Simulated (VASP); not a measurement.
# Mn5Ge3 with r2SCAN + rVV10: from relaxation to properties, part 2 of 11

How well does r2SCAN + rVV10 reproduce what experiment finds for Mn5Ge3? The cell is relaxed first, and properties follow on it. The start is a computed cell from the Materials Project.

VASP 6.6.1; r2SCAN with rVV10, spin-polarised from a ferromagnetic start; plane waves and PAW (Mn_pv, Ge_d).

So far: The starting structure; Full relaxation (r2SCAN + rVV10).

## 2. Full relaxation (r2SCAN + rVV10) (continued)

OUTCAR, selected parts (step 2):

```text
ion  position               nearest neighbor table
   1  0.241  0.241  0.750-  16 2.48  14 2.48  12 2.62  15 2.73  15 2.73   2 3.01   3 3.01   4 3.04
                             4 3.04   8 3.04   8 3.04   9 3.06   5 3.06  10 3.06   7 3.06
   2  0.000  0.759  0.750-  16 2.48  12 2.48  14 2.62  13 2.73  13 2.73   1 3.01   3 3.01   4 3.04
                             4 3.04   6 3.04   6 3.04   9 3.06   5 3.06  10 3.06   7 3.06
   3  0.759  0.000  0.750-  12 2.48  14 2.48  16 2.62  11 2.73  11 2.73   1 3.01   2 3.01   8 3.04
                             8 3.04   6 3.04   6 3.04  10 3.06   7 3.06   5 3.06   9 3.06
   4  0.241  0.000  0.250-  13 2.48  15 2.48  11 2.62  16 2.73  16 2.73   8 3.01   6 3.01   1 3.04
                             1 3.04   2 3.04   2 3.04   9 3.06   5 3.06  10 3.06   7 3.06
   5  0.333  0.667  0.000-   9 2.50   9 2.50  16 2.54  13 2.54  11 2.54  14 2.54  15 2.54  12 2.54
                             2 3.06   3 3.06   4 3.06   6 3.06   8 3.06   1 3.06
   6  0.759  0.759  0.250-  11 2.48  13 2.48  15 2.62  12 2.73  12 2.73   8 3.01   4 3.01   3 3.04
                             3 3.04   2 3.04   2 3.04  10 3.06   7 3.06   5 3.06   9 3.06
   7  0.667  0.333  0.000-  10 2.50  10 2.50  11 2.54  14 2.54  16 2.54  13 2.54  12 2.54  15 2.54
                             3 3.06   2 3.06   8 3.06   6 3.06   4 3.06   1 3.06
   8  0.000  0.241  0.250-  11 2.48  15 2.48  13 2.62  14 2.73  14 2.73   4 3.01   6 3.01   1 3.04
                             1 3.04   3 3.04   3 3.04  10 3.06   7 3.06   5 3.06   9 3.06
   9  0.333  0.667  0.500-   5 2.50   5 2.50  16 2.54  13 2.54  11 2.54  14 2.54  15 2.54  12 2.54
                             2 3.06   3 3.06   4 3.06   6 3.06   8 3.06   1 3.06
  10  0.667  0.333  0.500-   7 2.50   7 2.50  11 2.54  14 2.54  16 2.54  13 2.54  12 2.54  15 2.54
                             3 3.06   2 3.06   8 3.06   6 3.06   4 3.06   1 3.06
  11  0.606  0.000  0.250-   8 2.48   6 2.48   7 2.54  10 2.54   9 2.54   5 2.54   4 2.62   3 2.73
                             3 2.73
  12  0.606  0.606  0.750-   3 2.48   2 2.48   7 2.54  10 2.54   9 2.54   5 2.54   1 2.62   6 2.73
                             6 2.73
  13  0.000  0.606  0.250-   4 2.48   6 2.48   5 2.54   9 2.54   7 2.54  10 2.54   8 2.62   2 2.73
                             2 2.73
  14  0.000  0.394  0.750-   1 2.48   3 2.48   7 2.54  10 2.54   9 2.54   5 2.54   2 2.62   8 2.73
                             8 2.73
  15  0.394  0.394  0.250-   4 2.48   8 2.48   5 2.54   9 2.54   7 2.54  10 2.54   6 2.62   1 2.73
                             1 2.73
  16  0.394  0.000  0.750-   1 2.48   2 2.48   5 2.54   9 2.54   7 2.54  10 2.54   3 2.62   4 2.73
                             4 2.73

  LATTYP: Found a hexagonal cell.
 ALAT       =     7.1996863594
 C/A-ratio  =     0.6941886675

 Subroutine GETGRP returns: Found 24 space group operations
 (whereof 12 operations were pure point group operations)

The static configuration has the point symmetry D_3d.
 The point group associated with its full space group is D_6h.

 Found      9 irreducible k-points:

   k-points           NKPTS =      9   k-points in BZ     NKDIM =      9   number of bands    NBANDS=    164

   dimension x,y,z NGX =    48 NGY =   48 NGZ =   36
   dimension x,y,z NGXF=    96 NGYF=   96 NGZF=   72

   ENCUT  =  410.0 eV  30.13 Ry    5.49 a.u.  11.89 11.89  8.25*2*pi/ulx,y,z

   NELECT =     214.0000    total number of electrons

 k-points in reciprocal lattice and weights: Automatic mesh
   0.00000000  0.00000000  0.00000000       0.028
   0.33333333  0.00000000  0.00000000       0.167
   0.33333333  0.33333333  0.00000000       0.056
   0.00000000  0.00000000  0.25000000       0.056
   0.33333333  0.00000000  0.25000000       0.333
   0.33333333  0.33333333  0.25000000       0.111
   0.00000000  0.00000000  0.50000000       0.028
   0.33333333  0.00000000  0.50000000       0.167
   0.33333333  0.33333333  0.50000000       0.056

 average (electrostatic) potential at core
       1 -70.9780       2 -70.9780       3 -70.9780       4 -70.9780       5 -70.7361
       6 -70.9780       7 -70.7361       8 -70.9780       9 -70.7361      10 -70.7361
      11 -75.1659      12 -75.1659      13 -75.1659      14 -75.1659      15 -75.1659
      16 -75.1659

 E-fermi :   8.9974

 spin component 1
 k-point     1 :       0.0000    0.0000    0.0000
  band No.  band energies     occupation
    ...
    115       7.5948      1.00000
    116       7.6438      1.00000
    117       7.6438      1.00000
    118       8.0206      1.00000
    119       8.0708      1.00000
    120       9.1267      0.06019
    121       9.1268      0.06013
    122       9.3709     -0.01197
    123       9.3710     -0.01197
    124       9.4719     -0.00201
    ...

 k-point     2 :       0.3333    0.0000    0.0000
  band No.  band energies     occupation
    ...
    117       7.6403      1.00000
    118       7.6504      1.00000
    119       7.7614      1.00000
    120       8.4931      1.00105
    121       8.5568      1.00393
    122       9.1906     -0.02118
    123       9.2663     -0.03360
    124       9.4060     -0.00694
    125       9.5252     -0.00061
    126       9.9873     -0.00000
    ...

 k-point     3 :       0.3333    0.3333    0.0000
  band No.  band energies     occupation
    ...
    116       7.5812      1.00000
    117       7.6649      1.00000
    118       7.6649      1.00000
    119       7.6889      1.00000
    120       7.7984      1.00000
    121       9.2935     -0.02853
    122       9.2935     -0.02852
    123       9.3181     -0.02291
    124       9.4169     -0.00576
    125       9.4171     -0.00575
    ...

 k-point     4 :       0.0000    0.0000    0.2500
  band No.  band energies     occupation
    ...
    120       8.2527      1.00000
    121       8.2527      1.00000
    122       8.5970      1.00793
    123       8.5970      1.00794
    124       8.7220      1.03258
    125       9.8585     -0.00000
    126      11.0980     -0.00000
    127      11.0981     -0.00000
    128      11.2183     -0.00000
    129      11.2183     -0.00000
    ...

 k-point     5 :       0.3333    0.0000    0.2500
  band No.  band energies     occupation
    ...
    118       7.8135      1.00000
    119       7.9196      1.00000
    120       7.9371      1.00000
    121       8.1943      1.00000
    122       8.8561      0.96212
    123       9.0462      0.30044
    124       9.3865     -0.00950
    125       9.8344     -0.00000
    126      10.1737     -0.00000
    127      10.7580     -0.00000
    ...

 k-point     6 :       0.3333    0.3333    0.2500
  band No.  band energies     occupation
    ...
    118       7.6447      1.00000
    119       7.7732      1.00000
    120       8.4815      1.00081
    121       8.4815      1.00081
    122       8.7759      1.03300
    123       9.0986      0.12662
    124       9.8789     -0.00000
    125       9.8789     -0.00000
    126      10.1483     -0.00000
    127      10.1484     -0.00000
    ...

  Total       -0.0779289     -0.0779289      0.0203686     -0.0000000      0.0000000      0.0000000
  in kB       -0.5680372     -0.5680372      0.1484700     -0.0000000      0.0000000      0.0000000
  external PRESSURE =      -0.3292014 kB  Pullay stress =       0.0000000 kB

  energy-cutoff  :      410.00
  volume of cell :      219.80
      direct lattice vectors                 reciprocal lattice vectors
     7.149986116 -0.000000000  0.000000000     0.139860411  0.080748446 -0.000000000
    -3.574993058  6.192069613 -0.000000000     0.000000000  0.161496892  0.000000000
     0.000000000 -0.000000000  4.964684194    -0.000000000  0.000000000  0.201422681

 POSITION                                       TOTAL-FORCE (eV/Angst)
 -----------------------------------------------------------------------------------
      0.86413      1.49672      3.72351         0.000361      0.000625      0.000000
     -2.71086      4.69535      3.72351         0.000361     -0.000625     -0.000000
      5.42172     -0.00000      3.72351        -0.000721      0.000000     -0.000000
      1.72826     -0.00000      1.24117         0.000721     -0.000000     -0.000000
     -0.00000      4.12805      0.00000         0.000000     -0.000000     -0.000000
      2.71086      4.69535      1.24117        -0.000361     -0.000625      0.000000
      3.57499      2.06402      0.00000        -0.000000      0.000000     -0.000000
     -0.86413      1.49672      1.24117        -0.000361      0.000625      0.000000
     -0.00000      4.12805      2.48234         0.000000      0.000000     -0.000000
      3.57499      2.06402      2.48234        -0.000000      0.000000     -0.000000
      4.32727     -0.00000      1.24117         0.000186      0.000000     -0.000000
      2.16363      3.74753      3.72351         0.000093      0.000161      0.000000
     -2.16363      3.74753      1.24117        -0.000093      0.000161      0.000000
     -1.41136      2.44454      3.72351         0.000093     -0.000161      0.000000
      1.41136      2.44454      1.24117        -0.000093     -0.000161     -0.000000
      2.82272     -0.00000      3.72351        -0.000186     -0.000000      0.000000
 -----------------------------------------------------------------------------------
    total drift:                                0.000047      0.000081      0.000000

  FREE ENERGIE OF THE ION-ELECTRON SYSTEM (eV)
  ---------------------------------------------------
  free  energy   TOTEN  =      -229.2409422303 eV

  energy  without entropy=     -229.2312388643  energy(sigma->0) =     -229.23770777

 reached required accuracy - stopping structural energy minimisation

 total charge
# of ion       s       p       d       tot
------------------------------------------
    1        0.280   6.248   5.043  11.571
    2        0.280   6.248   5.043  11.571
    3        0.280   6.248   5.043  11.571
    4        0.280   6.248   5.043  11.571
    5        0.329   6.317   5.186  11.833
    6        0.280   6.248   5.043  11.571
    7        0.329   6.317   5.186  11.833
    8        0.280   6.248   5.043  11.571
    9        0.329   6.317   5.186  11.833
   10        0.329   6.317   5.186  11.833
   11        1.087   1.394  10.088  12.570
   12        1.087   1.394  10.088  12.570
   13        1.087   1.394  10.088  12.570
   14        1.087   1.394  10.088  12.570
   15        1.087   1.394  10.088  12.570
   16        1.087   1.394  10.088  12.570
--------------------------------------------------
tot          9.519  71.125 111.534 192.178

 magnetization (x)
# of ion       s       p       d       tot
------------------------------------------
    1        0.007   0.005   3.479   3.491
    2        0.007   0.005   3.479   3.491
    3        0.007   0.005   3.479   3.491
    4        0.007   0.005   3.479   3.491
    5        0.009   0.003   2.736   2.748
    6        0.007   0.005   3.479   3.491
    7        0.009   0.003   2.736   2.748
    8        0.007   0.005   3.479   3.491
    9        0.009   0.003   2.736   2.748
   10        0.009   0.003   2.736   2.748
   11       -0.034  -0.198   0.007  -0.225
   12       -0.034  -0.198   0.007  -0.225
   13       -0.034  -0.198   0.007  -0.225
   14       -0.034  -0.198   0.007  -0.225
   15       -0.034  -0.198   0.007  -0.225
   16       -0.034  -0.198   0.007  -0.225
--------------------------------------------------
tot         -0.126  -1.141  31.856  30.588

[... 6 further parts left out ...]
```

CONTCAR:

```
Mn5Ge3
   1.00000000000000
     7.1499861160928537   -0.0000000000000000    0.0000000000000000
    -3.5749930580464269    6.1920696132221718   -0.0000000000000000
     0.0000000000000000   -0.0000000000000000    4.9646841943333726
  Mn              Ge
    10     6
Direct
     0.2417158522842481    0.2417158522842481    0.7500000000000000
     0.0000000000000000    0.7582841377157509    0.7500000000000000
     0.7582841377157509    0.0000000000000000    0.7500000000000000
     0.2417158522842481    0.0000000000000000    0.2500000000000000
     0.3333333300000021    0.6666666699999979    0.0000000000000000
     0.7582841377157509    0.7582841377157509    0.2500000000000000
     0.6666666699999979    0.3333333300000021    0.0000000000000000
     0.0000000000000000    0.2417158522842481    0.2500000000000000
     0.3333333300000021    0.6666666699999979    0.5000000000000000
     0.6666666699999979    0.3333333300000021    0.5000000000000000
     0.6052136870736931    0.0000000000000000    0.2500000000000000
     0.6052136870736931    0.6052136870736931    0.7500000000000000
     0.0000000000000000    0.6052136870736931    0.2500000000000000
     0.0000000000000000    0.3947863129263069    0.7500000000000000
     0.3947863129263069    0.3947863129263069    0.2500000000000000
     0.3947863129263069    0.0000000000000000    0.7500000000000000
```

The magnetic state follows from one typed start and may not be the lowest. The k-mesh is coarse for a metal. SCAN-type functionals tend to overstate the moments of itinerant magnets. The PAW data sets were made with PBE, which is usual practice but a small mismatch for other functionals. The run keeps the 24 symmetry operations of its start, so it cannot find a distortion of lower symmetry.

The steps of the relaxation:

```csv
step,energy less that of the first step (eV),largest force (eV/Å),pressure (GPa),volume (Å³)
1,0.0000,0.0244,-2.11,224.36
2,-0.0287,0.0374,0.68,218.43
3,-0.0316,0.0294,0.01,219.74
4,-0.0316,0.0289,-0.07,219.83
5,-0.0318,0.0119,-0.03,219.81
6,-0.0319,0.0007,-0.03,219.80
```

```csv
"conventional cell, symmetrised",before,after,change
a (Å),7.200,7.150,-0.7 %
b (Å),7.200,7.150,-0.7 %
c (Å),4.998,4.965,-0.7 %
volume (Å³/atom),14.02,13.74,-2.0 %
```

Final coordinates:

```xyz
16
Lattice="7.1500 0.0000 0.0000 -3.5750 6.1921 0.0000 0.0000 0.0000 4.9647" Properties=species:S:1:pos:R:3 pbc="T T T"
Mn    0.8641    1.4967    3.7235
Mn   -2.7109    4.6953    3.7235
Mn    5.4217    0.0000    3.7235
Mn    1.7283    0.0000    1.2412
Mn    0.0000    4.1280    0.0000
Mn    2.7109    4.6953    1.2412
Mn    3.5750    2.0640    0.0000
Mn   -0.8641    1.4967    1.2412
Mn    0.0000    4.1280    2.4823
Mn    3.5750    2.0640    2.4823
Ge    4.3273    0.0000    1.2412
Ge    2.1636    3.7475    3.7235
Ge   -2.1636    3.7475    1.2412
Ge   -1.4114    2.4445    3.7235
Ge    1.4114    2.4445    1.2412
Ge    2.8227    0.0000    3.7235
```

This step gave:

```yaml
electrons: 214
bands: 164
irreducible_k_points: 9
symmetry_operations: 24
free_energy_toten: -229.2409 eV
energy_at_zero_smearing: -229.2377 eV
fermi_energy: 8.997 eV
pressure: -0.03292 GPa
moment_of_the_cell_from_the_last_line_of_the_log: 30.43 μB
metallic: yes
scf_cycles_over_all_ionic_steps: 68
```

Spin moment in the PAW sphere by atom:

```csv
atom,spin moment in the PAW sphere (μB)
Mn1,3.49
Mn2,3.49
Mn3,3.49
Mn4,3.49
Mn5,2.75
Mn6,3.49
Mn7,2.75
Mn8,3.49
Mn9,2.75
Mn10,2.75
Ge11,-0.23
Ge12,-0.23
Ge13,-0.23
Ge14,-0.23
Ge15,-0.23
Ge16,-0.23
```

It ends with a largest force of 0.001 eV/Å and a pressure of -0.03 GPa.

Measured cost of this study's runs, whether or not they are used above (VASP, r2SCAN+rVV10, spin-polarised, Mn5Ge3, 16 atoms, cutoff 410 eV), all on 8 MPI ranks of Intel Xeon 6975P-C (Granite Rapids), shared host:

| run | k-mesh | runs | wall time |
| --- | --- | --- | --- |
| cell relaxation | 3×3×4 | 2 | 3.4 to 16 min each |
| SCF | 3×3×4 | 8 | 2.2 to 3.2 min each |
| SCF and bands | 3×3×4 | 1 | 16 min |
| SCF and DOS | 5×5×6 | 1 | 7.6 min |
| SCF and field gradients | 3×3×4 | 1 | 3.4 min |

[end of part 2 of 11]

[Lines on the potential files, build, host, timing and source positions are cut from VASP's logs without a mark.]

[Logs are printed without paths, hosts, clocks, repeated set-up lines and the standing remarks that a program may print on its own settings, such as how far it seeks lower states.]

[Hosts, paths, dates, database ids (printed as entryN), source tags and the programs' standing remarks are cut or masked in the printed files.]

[A measured line is paired with the nearest computed mode of its activity, which favours agreement.]

[In band tables of VASP the shares of atoms and orbitals are scaled to a sum of 1 inside the atoms' spheres.]
